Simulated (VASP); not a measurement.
# BePd (Pm-3m) in VASP: further runs, part 2 of 2

VASP 6.6.1.

## (4) Single point, r2SCAN

This run uses another cell than the first one, of 11.14 Å³/atom.

File POSCAR:

```
BePd
1.0
    2.8138924700      0.0000000000      0.0000000000
    0.0000000000      2.8138924700      0.0000000000
    0.0000000000      0.0000000000      2.8138924700
Be Pd
1 1
Direct
    0.0000000000      0.0000000000      0.0000000000
    0.5000000000      0.5000000000      0.5000000000
```

File INCAR.step1:

```
PREC     = Accurate       # precision mode
ENCUT    = 520            # plane-wave cutoff, eV
ISMEAR   = -1             # smearing method
SIGMA    = 0.1            # smearing width, eV
LREAL    = False          # projectors in reciprocal space
LASPH    = True           # aspherical terms in the spheres
NELM     = 100            # most SCF steps
NBANDS   = 13             # bands
GGA      = PE             # functional
ALGO     = Normal         # electronic algorithm
EDIFF    = 1E-4           # SCF threshold, eV
LWAVE    = True           # write WAVECAR
LCHARG   = False          # write CHGCAR
```

File INCAR.step2:

```
PREC     = Accurate       # precision mode
ENCUT    = 520            # plane-wave cutoff, eV
EDIFF    = 1E-6           # SCF threshold, eV
ISMEAR   = -1             # smearing method
SIGMA    = 0.1            # smearing width, eV
LREAL    = False          # projectors in reciprocal space
LASPH    = True           # aspherical terms in the spheres
NELM     = 100            # most SCF steps
ALGO     = Normal         # electronic algorithm
ISIF     = 2              # what is computed and relaxed
LWAVE    = False          # write WAVECAR
LCHARG   = False          # write CHGCAR
METAGGA  = R2SCAN         # meta-GGA
LMIXTAU  = True         
NBANDS   = 13             # bands
ISTART   = 1
```

File KPOINTS:

```
regular mesh
0
Gamma
  12 12 12
```

Potentials or basis: VASP PAW PBE potentials, release 64 (Be, Pd).

On the command line:

```sh
cat potpaw_PBE.64/Be/POTCAR potpaw_PBE.64/Pd/POTCAR > POTCAR
cp INCAR.step1 INCAR
mpirun -np 1 vasp_std > vasp.out
cp INCAR.step2 INCAR
mpirun -np 1 vasp_std > vasp.out
```

OUTCAR:

```text
PREC = Accurate
   ENCUT = 520
   EDIFF = 1E-6
   ISMEAR = -1
   LREAL = False
   LASPH = True
   NELM = 100
   ISIF = 2
   METAGGA = R2SCAN
   ISTART = 1

 ion  position               nearest neighbor table
   1  0.000  0.000  0.000-   2 2.44   2 2.44   2 2.44   2 2.44   2 2.44   2 2.44   2 2.44   2 2.44

   2  0.500  0.500  0.500-   1 2.44   1 2.44   1 2.44   1 2.44   1 2.44   1 2.44   1 2.44   1 2.44

  LATTYP: Found a simple cubic cell.
 ALAT       =     2.8138924700

  Lattice vectors:

 A1 = (   2.8138924700,   0.0000000000,   0.0000000000)
 A2 = (   0.0000000000,   2.8138924700,   0.0000000000)
 A3 = (   0.0000000000,   0.0000000000,   2.8138924700)

Analysis of symmetry for initial positions (statically):
=====================================================================
 Subroutine PRICEL returns:
 Original cell was already a primitive cell.

 Routine SETGRP: Setting up the symmetry group for a
 simple cubic supercell.

 Subroutine GETGRP returns: Found 48 space group operations
 (whereof 48 operations were pure point group operations)
 out of a pool of 48 trial point group operations.

The static configuration has the point symmetry O_h .

Analysis of symmetry for dynamics (positions and initial velocities):
=====================================================================
 Subroutine PRICEL returns:
 Original cell was already a primitive cell.

 Routine SETGRP: Setting up the symmetry group for a
 simple cubic supercell.

 Subroutine GETGRP returns: Found 48 space group operations
 (whereof 48 operations were pure point group operations)
 out of a pool of 48 trial point group operations.

The dynamic configuration has the point symmetry O_h .

 Subroutine INISYM returns: Found 48 space group operations
 (whereof 48 operations are pure point group operations),
 and found     1 'primitive' translations

----------------------------------------------------------------------------------------

                                     Primitive cell

[... 119 lines left out ...]
   LEPSILON=     F    determine dielectric tensor
   LRPA    =     F    only Hartree local field effects (RPA)
 non-spin polarized calculation
  energy-cutoff  :      520.00
  volume of cell :       22.28
 maximum number of plane-waves:       624
 NGX is ok and might be reduce to    24
   NGX = 11   NGY = 11   NGZ = 11

 number of electron      12.0000003 magnetization

 Free energy of the ion-electron system (eV)
  ---------------------------------------------------
  ext. energy  EPLUGINS =         0.00000000
  ---------------------------------------------------
  free energy    TOTEN  =       -28.46997526 eV

  energy without entropy =      -28.44524891  energy(sigma->0) =      -28.45761208

 E-fermi :   9.8220     XC(G=0): -13.4495

 val. band max:        9.8105064666   @ k =   0.4167   0.4167   0.0833
 cond. band min:       9.8473236510   @ k =   0.5000   0.5000   0.1667
 fundamental gap:      0.0368171844
 Fermi energy:         9.8220354778

 k-point     1 :       0.0000    0.0000    0.0000
  band No.  band energies     occupation
      1      -0.4279      2.00000
      2       3.9922      2.00000
      3       3.9922      2.00000
      4       7.3463      2.00000
      5       7.3463      2.00000
      6       7.3463      2.00000
      7      15.6996      0.00000
      8      15.6996      0.00000
      9      15.6996      0.00000
     10      24.5768      0.00000
     11      24.5768      0.00000
     12      27.7971      0.00000
     13      30.7974      0.00000
[... 354 lines left out ...]
  band No.  band energies     occupation
      1       2.9177      2.00000
      2       4.2150      2.00000
      3       6.0959      2.00000
      4       6.2139      2.00000
      5       6.5420      2.00000
      6       6.9776      2.00000
      7      10.0156      0.25220
      8      16.0997      0.00000
      9      18.1810      0.00000
     10      19.8113      0.00000
     11      26.1969      0.00000
     12      27.8624      0.00000
     13      29.8053      0.00000

 [... further k-points ...]

------------------------ aborting loop because EDIFF is reached ----------------------------------------

  FORCE on cell =-STRESS in cart. coord.  units (eV):
  Direction    XX          YY          ZZ          XY          YZ          ZX
  --------------------------------------------------------------------------------------
  -------------------------------------------------------------------------------------
  Total        0.0478798      0.0478798      0.0478798      0.0000000     -0.0000000     -0.0000000
  in kB        3.4430235      3.4430235      3.4430235      0.0000000     -0.0000000     -0.0000000
  external PRESSURE =       3.4430235 kB  Pullay stress =       0.0000000 kB

 VOLUME and BASIS-vectors are now :
 -----------------------------------------------------------------------------
  energy-cutoff  :      520.00
  volume of cell :       22.28
      direct lattice vectors                 reciprocal lattice vectors
     2.813892470  0.000000000  0.000000000     0.355379607  0.000000000  0.000000000
     0.000000000  2.813892470  0.000000000     0.000000000  0.355379607  0.000000000
     0.000000000  0.000000000  2.813892470     0.000000000  0.000000000  0.355379607

 POSITION                                       TOTAL-FORCE (eV/Angst)
 -----------------------------------------------------------------------------------
      0.00000      0.00000      0.00000         0.000000      0.000000      0.000000
      1.40695      1.40695      1.40695         0.000000      0.000000      0.000000
 -----------------------------------------------------------------------------------
    total drift:                                0.000000     -0.000000     -0.000000

  FREE ENERGIE OF THE ION-ELECTRON SYSTEM (eV)
  ---------------------------------------------------
  free  energy   TOTEN  =       -28.4699752607 eV

  energy  without entropy=      -28.4452489072  energy(sigma->0) =      -28.45761208
```

OUTCAR.step1:

```text
PREC = Accurate
   ENCUT = 520
   ISMEAR = -1
   LREAL = False
   LASPH = True
[... 606 lines left out ...]
      0.00000      0.00000      0.00000         0.000000      0.000000      0.000000
      1.40695      1.40695      1.40695         0.000000      0.000000      0.000000
 -----------------------------------------------------------------------------------
    total drift:                                0.000000     -0.000000     -0.000000

  FREE ENERGIE OF THE ION-ELECTRON SYSTEM (eV)
  ---------------------------------------------------
  free  energy   TOTEN  =       -10.1509737933 eV

  energy  without entropy=      -10.1252283649  energy(sigma->0) =      -10.13810108
```

It took 23 s on 1 thread of Intel Xeon 6975P-C (Granite Rapids), shared host; peak memory 0.16 GiB.

What came out:

```yaml
Free_energy: -28.4700 eV
Pressure: 0.3 GPa
Band_gap_on_the_k_mesh: zero (bands 6 and 7 overlap by 6.50 eV)
```

Levels at points of the mesh, in eV from the Fermi level:
| k point | band 3 | band 4 | band 5 | band 6 | band 7 | band 8 | band 9 | band 10 |
| --- | --- | --- | --- | --- | --- | --- | --- | --- |
| (0.00, 0.00, 0.00) | -5.83 | -2.48 | -2.48 | -2.48 | 5.88 | 5.88 | 5.88 | 14.75 |
| (0.50, 0.00, 0.00) | -5.05 | -4.07 | -4.07 | -2.33 | -0.01 | 11.06 | 11.06 | 11.84 |
| (0.50, 0.50, 0.00) | -3.53 | -3.53 | -1.95 | -1.95 | -1.37 | 5.80 | 6.30 | 9.64 |
| (0.50, 0.50, 0.50) | -6.74 | -1.29 | -1.29 | 5.13 | 5.92 | 5.92 | 5.92 | 7.08 |

Caveat: the PAW data sets were made with another functional, which shifts forces and pressure a little.

## (5) The runs side by side

```tsv
cell	gap on the mesh (eV)	pressure (GPa)
a = 2.776 Å, 2 atoms	none	8.8
a = 2.795 Å, 2 atoms	none	4.3
a = 2.814 Å, 2 atoms	none	0.3
```

Alike in all rows: task single point; level r2SCAN; potentials or basis VASP PAW PBE potentials, release 64 (Be, Pd); no spin polarisation; k mesh 12 × 12 × 12; cutoff (eV) 520; smearing fermi-dirac 0.1 eV.

Caveats: the PAW data sets were made with another functional, which shifts forces and pressure a little; the cell stands under pressure (at least some runs).

Total energies depend on the potentials used, so only differences within one code and one set of settings carry meaning.
